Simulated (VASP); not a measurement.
# SrSi2Pd2 (I4/mmm) in VASP: single point with r2SCAN

Aim: the single point of SrSi2Pd2 with r2SCAN.

Everything below comes from runs of VASP 6.6.1. Logs are shortened: lines on timing, memory, paths and dates and some standing lists are left out, and cuts for length are marked.

### 1 The cell of the first run

It takes space group I4/mmm (No. 139, tetragonal). Conventional cell: a = 4.310 Å, b = 4.310 Å, c = 9.876 Å, α = 90.00°, β = 90.00°, γ = 90.00°. Within 4.3 Å of Sr (site symmetry 4/mmm) lie 8 Pd at 3.28 Å and 10 Si at 3.29 to 3.70 Å. Within 3.3 Å of Si (site symmetry 4mm) lie 1 Si at 2.47 Å and 4 Pd at 2.48 Å and 4 Sr at 3.29 Å. Within 3.3 Å of Pd (site symmetry -4m2) lie 4 Si at 2.48 Å and 4 Pd at 3.05 Å and 4 Sr at 3.28 Å.

### 2 Single point, r2SCAN

Input file POSCAR:

```
SrSi2Pd2
1.0
   -2.1550000000      2.1550000000      4.9380000000
    2.1550000000     -2.1550000000      4.9380000000
    2.1550000000      2.1550000000     -4.9380000000
Sr Si Pd
1 2 2
Direct
    0.0000000000      0.0000000000      0.0000000000
    0.3750000000      0.3750000000      0.0000000000
    0.6250000000      0.6250000000      0.0000000000
    0.7500000000      0.2500000000      0.5000000000
    0.2500000000      0.7500000000      0.5000000000
```

Input file INCAR.step1:

```
PREC     = Accurate       # precision mode
ENCUT    = 520            # plane-wave cutoff, eV
ISMEAR   = 0              # smearing method
SIGMA    = 0.1            # smearing width, eV
LREAL    = F              # projectors in reciprocal space
LASPH    = T              # aspherical terms in the spheres
NELM     = 100            # most SCF steps
NBANDS   = 27             # bands
GGA      = PE             # functional
ALGO     = Normal         # electronic algorithm
EDIFF    = 1E-4           # SCF threshold, eV
LWAVE    = T              # write WAVECAR
LCHARG   = F              # write CHGCAR
```

Input file INCAR.step2:

```
PREC     = Accurate       # precision mode
ENCUT    = 520            # plane-wave cutoff, eV
EDIFF    = 1E-7           # SCF threshold, eV
ISMEAR   = 0              # smearing method
SIGMA    = 0.1            # smearing width, eV
LREAL    = F              # projectors in reciprocal space
LASPH    = T              # aspherical terms in the spheres
NELM     = 100            # most SCF steps
ALGO     = Normal         # electronic algorithm
ISIF     = 2              # what is computed and relaxed
LWAVE    = F              # write WAVECAR
LCHARG   = T              # write CHGCAR
METAGGA  = R2SCAN         # meta-GGA
LMIXTAU  = T            
LELF     = T              # ELF
LVHAR    = T            
NBANDS   = 27             # bands
ISTART   = 1
```

Input file KPOINTS:

```
Automatic mesh
0
Gamma
  6 6 6
```

Potentials or basis: VASP PAW PBE potentials, release 64 (Sr_sv, Si, Pd).

Started as:

```sh
> cat potpaw_PBE.64/Sr_sv/POTCAR potpaw_PBE.64/Si/POTCAR potpaw_PBE.64/Pd/POTCAR > POTCAR
> cp INCAR.step1 INCAR
> mpirun -np 1 vasp_std > vasp.out
> cp INCAR.step2 INCAR
> mpirun -np 1 vasp_std > vasp.out
```

OUTCAR:

```text
PREC = Accurate
   ENCUT = 520
   EDIFF = 1E-7
   ISMEAR = 0
   LREAL = F
   LASPH = T
   NELM = 100
   ISIF = 2
   METAGGA = R2SCAN
   ISTART = 1

 ion  position               nearest neighbor table
   1  0.000  0.000  0.000-   4 3.28   5 3.28   4 3.28   5 3.28   4 3.28   5 3.28   4 3.28   5 3.28
                             3 3.29   3 3.29   2 3.29   2 3.29   3 3.29   2 3.29   3 3.29   2 3.29
   2  0.375  0.375  0.000-   3 2.47   4 2.48   5 2.48   5 2.48   4 2.48   1 3.29   1 3.29   1 3.29
                             1 3.29   1 3.70
   3  0.625  0.625  0.000-   2 2.47   4 2.48   5 2.48   4 2.48   5 2.48   1 3.29   1 3.29   1 3.29
                             1 3.29   1 3.70
   4  0.750  0.250  0.500-   2 2.48   3 2.48   2 2.48   3 2.48   5 3.05   5 3.05   5 3.05   5 3.05
                             1 3.28   1 3.28   1 3.28   1 3.28
   5  0.250  0.750  0.500-   2 2.48   3 2.48   2 2.48   3 2.48   4 3.05   4 3.05   4 3.05   4 3.05
                             1 3.28   1 3.28   1 3.28   1 3.28

  LATTYP: Found a body centered tetragonal cell.
 ALAT       =     4.3100000000
 C/A-ratio  =     2.2914153132

  Lattice vectors:

 A1 = (  -2.1550000000,   2.1550000000,   4.9380000000)
 A2 = (   2.1550000000,  -2.1550000000,   4.9380000000)
 A3 = (   2.1550000000,   2.1550000000,  -4.9380000000)

Analysis of symmetry for initial positions (statically):
=====================================================================
 Subroutine PRICEL returns:
 Original cell was already a primitive cell.

 Routine SETGRP: Setting up the symmetry group for a
 body centered tetragonal supercell.

 Subroutine GETGRP returns: Found 16 space group operations
 (whereof 16 operations were pure point group operations)
 out of a pool of 16 trial point group operations.

The static configuration has the point symmetry D_4h.

Analysis of symmetry for dynamics (positions and initial velocities):
=====================================================================
 Subroutine PRICEL returns:
 Original cell was already a primitive cell.

 Routine SETGRP: Setting up the symmetry group for a
 body centered tetragonal supercell.

 Subroutine GETGRP returns: Found 16 space group operations
 (whereof 16 operations were pure point group operations)
 out of a pool of 16 trial point group operations.

The dynamic configuration has the point symmetry D_4h.

 Subroutine INISYM returns: Found 16 space group operations
 (whereof 16 operations are pure point group operations),
 and found     1 'primitive' translations

----------------------------------------------------------------------------------------

                                     Primitive cell

  volume of cell :      91.7288

  direct lattice vectors                    reciprocal lattice vectors
    -2.155000000  2.155000000  4.938000000     0.000000000  0.232018561  0.101255569
     2.155000000 -2.155000000  4.938000000     0.232018561  0.000000000  0.101255569
     2.155000000  2.155000000 -4.938000000     0.232018561  0.232018561  0.000000000

  length of vectors
     5.802748831  5.802748831  5.802748831     0.253150752  0.253150752  0.328123796

  position of ions in fractional coordinates (direct lattice)
     0.000000000  0.000000000  0.000000000
     0.375000000  0.375000000  0.000000000
     0.625000000  0.625000000  0.000000000
     0.750000000  0.250000000  0.500000000
     0.250000000  0.750000000  0.500000000

  ion indices of the primitive-cell ions
   primitive index   ion index
                 1           1
                 2           2
                 3           3
                 4           4
                 5           5

----------------------------------------------------------------------------------------

 KPOINTS: Automatic mesh

Automatic generation of k-mesh.
 Grid dimensions read from file:
 generate k-points for:    6    6    6

 Generating k-lattice:

  Cartesian coordinates                     Fractional coordinates (reciprocal lattice)
     0.000000000  0.038669760  0.016875928     0.166666667  0.000000000  0.000000000
     0.038669760  0.000000000  0.016875928     0.000000000  0.166666667  0.000000000
     0.038669760  0.038669760  0.000000000     0.000000000  0.000000000  0.166666667

  Length of vectors
     0.042191792  0.042191792  0.054687299

  Shift w.r.t. Gamma in fractional coordinates (k-lattice)
     0.000000000  0.000000000  0.000000000

 Subroutine IBZKPT returns following result:
 ===========================================

 Found     30 irreducible k-points:

 Following reciprocal coordinates:
            Coordinates               Weight
  0.000000  0.000000  0.000000      1.000000
  0.166667 -0.000000  0.000000      8.000000
  0.333333 -0.000000  0.000000      8.000000
  0.500000 -0.000000  0.000000      4.000000
  0.166667  0.166667  0.000000      8.000000
  0.333333  0.166667  0.000000     16.000000
[... 16 lines left out ...]
 -0.333333 -0.333333  0.166667      8.000000
 -0.166667 -0.333333  0.166667      8.000000
 [... further k-points ...]
   k-points           NKPTS =     30   k-points in BZ     NKDIM =     30   number of bands    NBANDS=     27
   number of dos      NEDOS =    301   number of ions     NIONS =      5
   total plane-waves  NPLWV = 110592
   dimension x,y,z NGX =    48 NGY =   48 NGZ =   48
   dimension x,y,z NGXF=    96 NGYF=   96 NGZF=   96
   ions per type =               1   2   2
   NGX,Y,Z   is equivalent  to a cutoff of  13.75, 13.75, 13.75 a.u.
   NGXF,Y,Z  is equivalent  to a cutoff of  27.50, 27.50, 27.50 a.u.
 SYSTEM =  unknown system
   PREC   = accura    normal or accurate (medium, high low for compatibility)
   ISTART =      1    job   : 0-new  1-cont  2-samecut
   ICHARG =      0    charge: 1-file 2-atom 10-const
   ISPIN  =      1    spin polarized calculation?
   LNONCOLLINEAR =      F non collinear calculations
   LSORBIT =      F    spin-orbit coupling
   LASPH  =      T    aspherical Exc in radial PAW
   ENCUT  =  520.0 eV  38.22 Ry    6.18 a.u.  10.79 10.79 10.79*2*pi/ulx,y,z
   NELM   =    100;   NELMIN=  2; NELMDL=  0     # of ELM steps
   EDIFF  = 0.1E-06   stopping-criterion for ELM
   LREAL  =      F    real-space projection
   EDIFFG = 0.1E-05   stopping-criterion for IOM
   NSW    =      0    number of steps for IOM
   IBRION =     -1    ionic relax: 0-MD 1-quasi-New 2-CG
   NFREE  =      0    steps in history (QN), initial steepest desc. (CG)
   ISIF   =      2    stress and relaxation
   ISYM   =      2    0-nonsym 1-usesym 2-fastsym
   POTIM  = 0.5000    time-step for ionic-motion
   TEBEG  =    0.0;   TEEND  =   0.0 temperature during run
   PSTRESS=    0.0 pullay stress
   NELECT =      38.0000    total number of electrons
   NUPDOWN=      -1.0000    fix difference up-down
   EMIN   =  10.00;   EMAX   =-10.00  energy-range for DOS
   EFERMI =   0.00;   METHOD = LEGACY
   ISMEAR =     0;   SIGMA  =   0.10  broadening in eV -4-tet -1-fermi 0-gaus
   EFERMI_NEDOS =   21; number of points for ismear=-14 and -15
   IALGO  =     38    algorithm
   IMIX   =      4    mixing-type and parameters
     AMIX     =   0.40;   BMIX     =  1.00
     AMIX_MAG =   1.60;   BMIX_MAG =  1.00
  volume/ion in A,a.u.               =      18.35       123.80
  Fermi-wavevector in a.u.,A,eV,Ry     =   1.220396  2.306214 20.264064  1.489367
  Thomas-Fermi vector in A             =   2.355615
   LORBIT       =      0    0 simple, 1 ext, 2 COOP (PROOUT), +10 PAW based schemes
   METAGGA = R2SCAN    functional components
   LHFCALC =     F    Hartree Fock is set to
   AEXX    =    0.0000 exact exchange contribution
   IVDW    =     0    specifies the selected vdW correction
   LEPSILON=     F    determine dielectric tensor
   LRPA    =     F    only Hartree local field effects (RPA)
 non-spin polarized calculation
 Gauss-broadening in eV      SIGMA  =   0.10
  energy-cutoff  :      520.00
  volume of cell :       91.73
 maximum number of plane-waves:      2520
 NGX is ok and might be reduce to    48
   NGX = 21   NGY = 21   NGZ = 21

 number of electron      38.0000001 magnetization

 Free energy of the ion-electron system (eV)
  ---------------------------------------------------
  ext. energy  EPLUGINS =         0.00000000
  ---------------------------------------------------
  free energy    TOTEN  =       -82.39299227 eV

  energy without entropy =      -82.38022515  energy(sigma->0) =      -82.38660871

 E-fermi :   7.2591     XC(G=0): -11.7407

 val. band max:        7.2458500932   @ k =   0.3333   0.1667   0.1667
 cond. band min:       7.2663345991   @ k =  -0.1667   0.1667   0.0000
 fundamental gap:      0.0204845059
 Fermi energy:         7.2591459393

 k-point     1 :       0.0000    0.0000    0.0000
  band No.  band energies     occupation
      1     -28.7260      2.00000
      2     -10.2447      2.00000
      3     -10.1946      2.00000
      4     -10.1946      2.00000
      5      -3.4240      2.00000
      6      -0.5342      2.00000
[... 19 lines left out ...]
     26      12.8338      0.00000
     27      13.2861      0.00000

 k-point     2 :       0.1667   -0.0000    0.0000
  band No.  band energies     occupation
      1     -28.7245      2.00000
      2     -10.2463      2.00000
      3     -10.2371      2.00000
      4     -10.1893      2.00000
      5      -3.1674      2.00000
      6      -0.5590      2.00000
[... 19 lines left out ...]
     26      13.2245      0.00000
     27      13.3673      0.00000

 k-point     3 :       0.3333   -0.0000    0.0000
  band No.  band energies     occupation
      1     -28.7215      2.00000
      2     -10.3244      2.00000
      3     -10.2426      2.00000
      4     -10.1786      2.00000
      5      -2.5600      2.00000
      6      -0.6744      2.00000
[... 19 lines left out ...]
     26      13.7697      0.00000
     27      14.2222      0.00000

 k-point     4 :       0.5000   -0.0000    0.0000
  band No.  band energies     occupation
      1     -28.7200      2.00000
      2     -10.3649      2.00000
      3     -10.2418      2.00000
      4     -10.1732      2.00000
      5      -2.1570      2.00000
      6      -0.8194      2.00000
[... 19 lines left out ...]
     26      13.2641      0.00000
     27      14.6460      0.00000

 k-point     5 :       0.1667    0.1667    0.0000
  band No.  band energies     occupation
      1     -28.7230      2.00000
      2     -10.2520      2.00000
      3     -10.2349      2.00000
      4     -10.2223      2.00000
      5      -2.8777      2.00000
      6      -0.6809      2.00000
[... 19 lines left out ...]
     26      13.6803      0.00000
     27      14.3276      0.00000

 k-point     6 :       0.3333    0.1667    0.0000
  band No.  band energies     occupation
      1     -28.7201      2.00000
      2     -10.3129      2.00000
      3     -10.2432      2.00000
      4     -10.2148      2.00000
      5      -2.3588      2.00000
      6      -0.7489      2.00000
[... 444 lines left out ...]
      1     -28.7199      2.00000
      2     -10.3100      2.00000
      3     -10.2525      2.00000
      4     -10.2144      2.00000
      5      -2.1280      2.00000
      6      -1.0666      2.00000
[... 19 lines left out ...]
     26      13.3298      0.00000
     27      13.4162      0.00000

 k-point    22 :      -0.1667    0.5000    0.1667
  band No.  band energies     occupation
      1     -28.7213      2.00000
      2     -10.3224      2.00000
      3     -10.2541      2.00000
      4     -10.1777      2.00000
      5      -2.2860      2.00000
      6      -1.0571      2.00000
[... 19 lines left out ...]
     26      13.2609      0.00000
     27      13.3705      0.00000

 k-point    23 :      -0.3333   -0.3333    0.1667
  band No.  band energies     occupation
      1     -28.7226      2.00000
      2     -10.2673      2.00000
      3     -10.2329      2.00000
      4     -10.2229      2.00000
      5      -2.5146      2.00000
      6      -1.1952      2.00000
[... 19 lines left out ...]
     26      13.2249      0.00000
     27      13.2519      0.00000

 k-point    24 :      -0.1667   -0.3333    0.1667
  band No.  band energies     occupation
      1     -28.7242      2.00000
      2     -10.2649      2.00000
      3     -10.2350      2.00000
      4     -10.1880      2.00000
      5      -2.8725      2.00000
      6      -1.0231      2.00000
[... 19 lines left out ...]
     26      12.8133      0.00000
     27      13.3184      0.00000

 [... further k-points ...]
[... 5 lines left out ...]
  --------------------------------------------------------------------------------------
  -------------------------------------------------------------------------------------
  Total        0.1977270      0.1977270      0.9747968      0.0000000     -0.0000000      0.0000000
  in kB        3.4535904      3.4535904     17.0262521      0.0000000     -0.0000000      0.0000000
  external PRESSURE =       7.9778110 kB  Pullay stress =       0.0000000 kB

 VOLUME and BASIS-vectors are now :
 -----------------------------------------------------------------------------
  energy-cutoff  :      520.00
  volume of cell :       91.73
      direct lattice vectors                 reciprocal lattice vectors
    -2.155000000  2.155000000  4.938000000     0.000000000  0.232018561  0.101255569
     2.155000000 -2.155000000  4.938000000     0.232018561  0.000000000  0.101255569
     2.155000000  2.155000000 -4.938000000     0.232018561  0.232018561  0.000000000

 POSITION                                       TOTAL-FORCE (eV/Angst)
 -----------------------------------------------------------------------------------
      0.00000      0.00000      0.00000        -0.000000     -0.000000      0.000000
      0.00000      0.00000      3.70350         0.000000      0.000000     -0.207508
      0.00000      0.00000      6.17250        -0.000000     -0.000000      0.207508
     -0.00000      2.15500      2.46900        -0.000000     -0.000000      0.000000
      2.15500     -0.00000      2.46900        -0.000000     -0.000000     -0.000000
 -----------------------------------------------------------------------------------
    total drift:                                0.000000     -0.000000      0.000000

  FREE ENERGIE OF THE ION-ELECTRON SYSTEM (eV)
  ---------------------------------------------------
  free  energy   TOTEN  =       -82.3929922663 eV

  energy  without entropy=      -82.3802251481  energy(sigma->0) =      -82.38660871
```

Run time: 6.6 min. Hardware: 1 thread of Intel Xeon 6975P-C (Granite Rapids), shared host; peak memory 0.4 GiB.

Results:

```yaml
Free_energy: -82.3930 eV
Pressure: 0.8 GPa
Largest_force: 0.208 eV/Å
Band_gap_on_the_k_mesh: zero (band 19 reaches 8.54 eV, above the bottom of band 20 at 6.60 eV)
```

Forces on the atoms (eV/Å):
```
Sr   0.000  0.000  0.000
Si   0.000  0.000 -0.208
Si   0.000  0.000  0.208
Pd   0.000  0.000  0.000
Pd   0.000  0.000  0.000
```

Stress tensor (GPa, compression positive):
```
0.35 0.00 0.00
0.00 0.35 0.00
0.00 0.00 1.70
```

Caveat: the PAW data sets were made with another functional, which shifts forces and pressure a little.
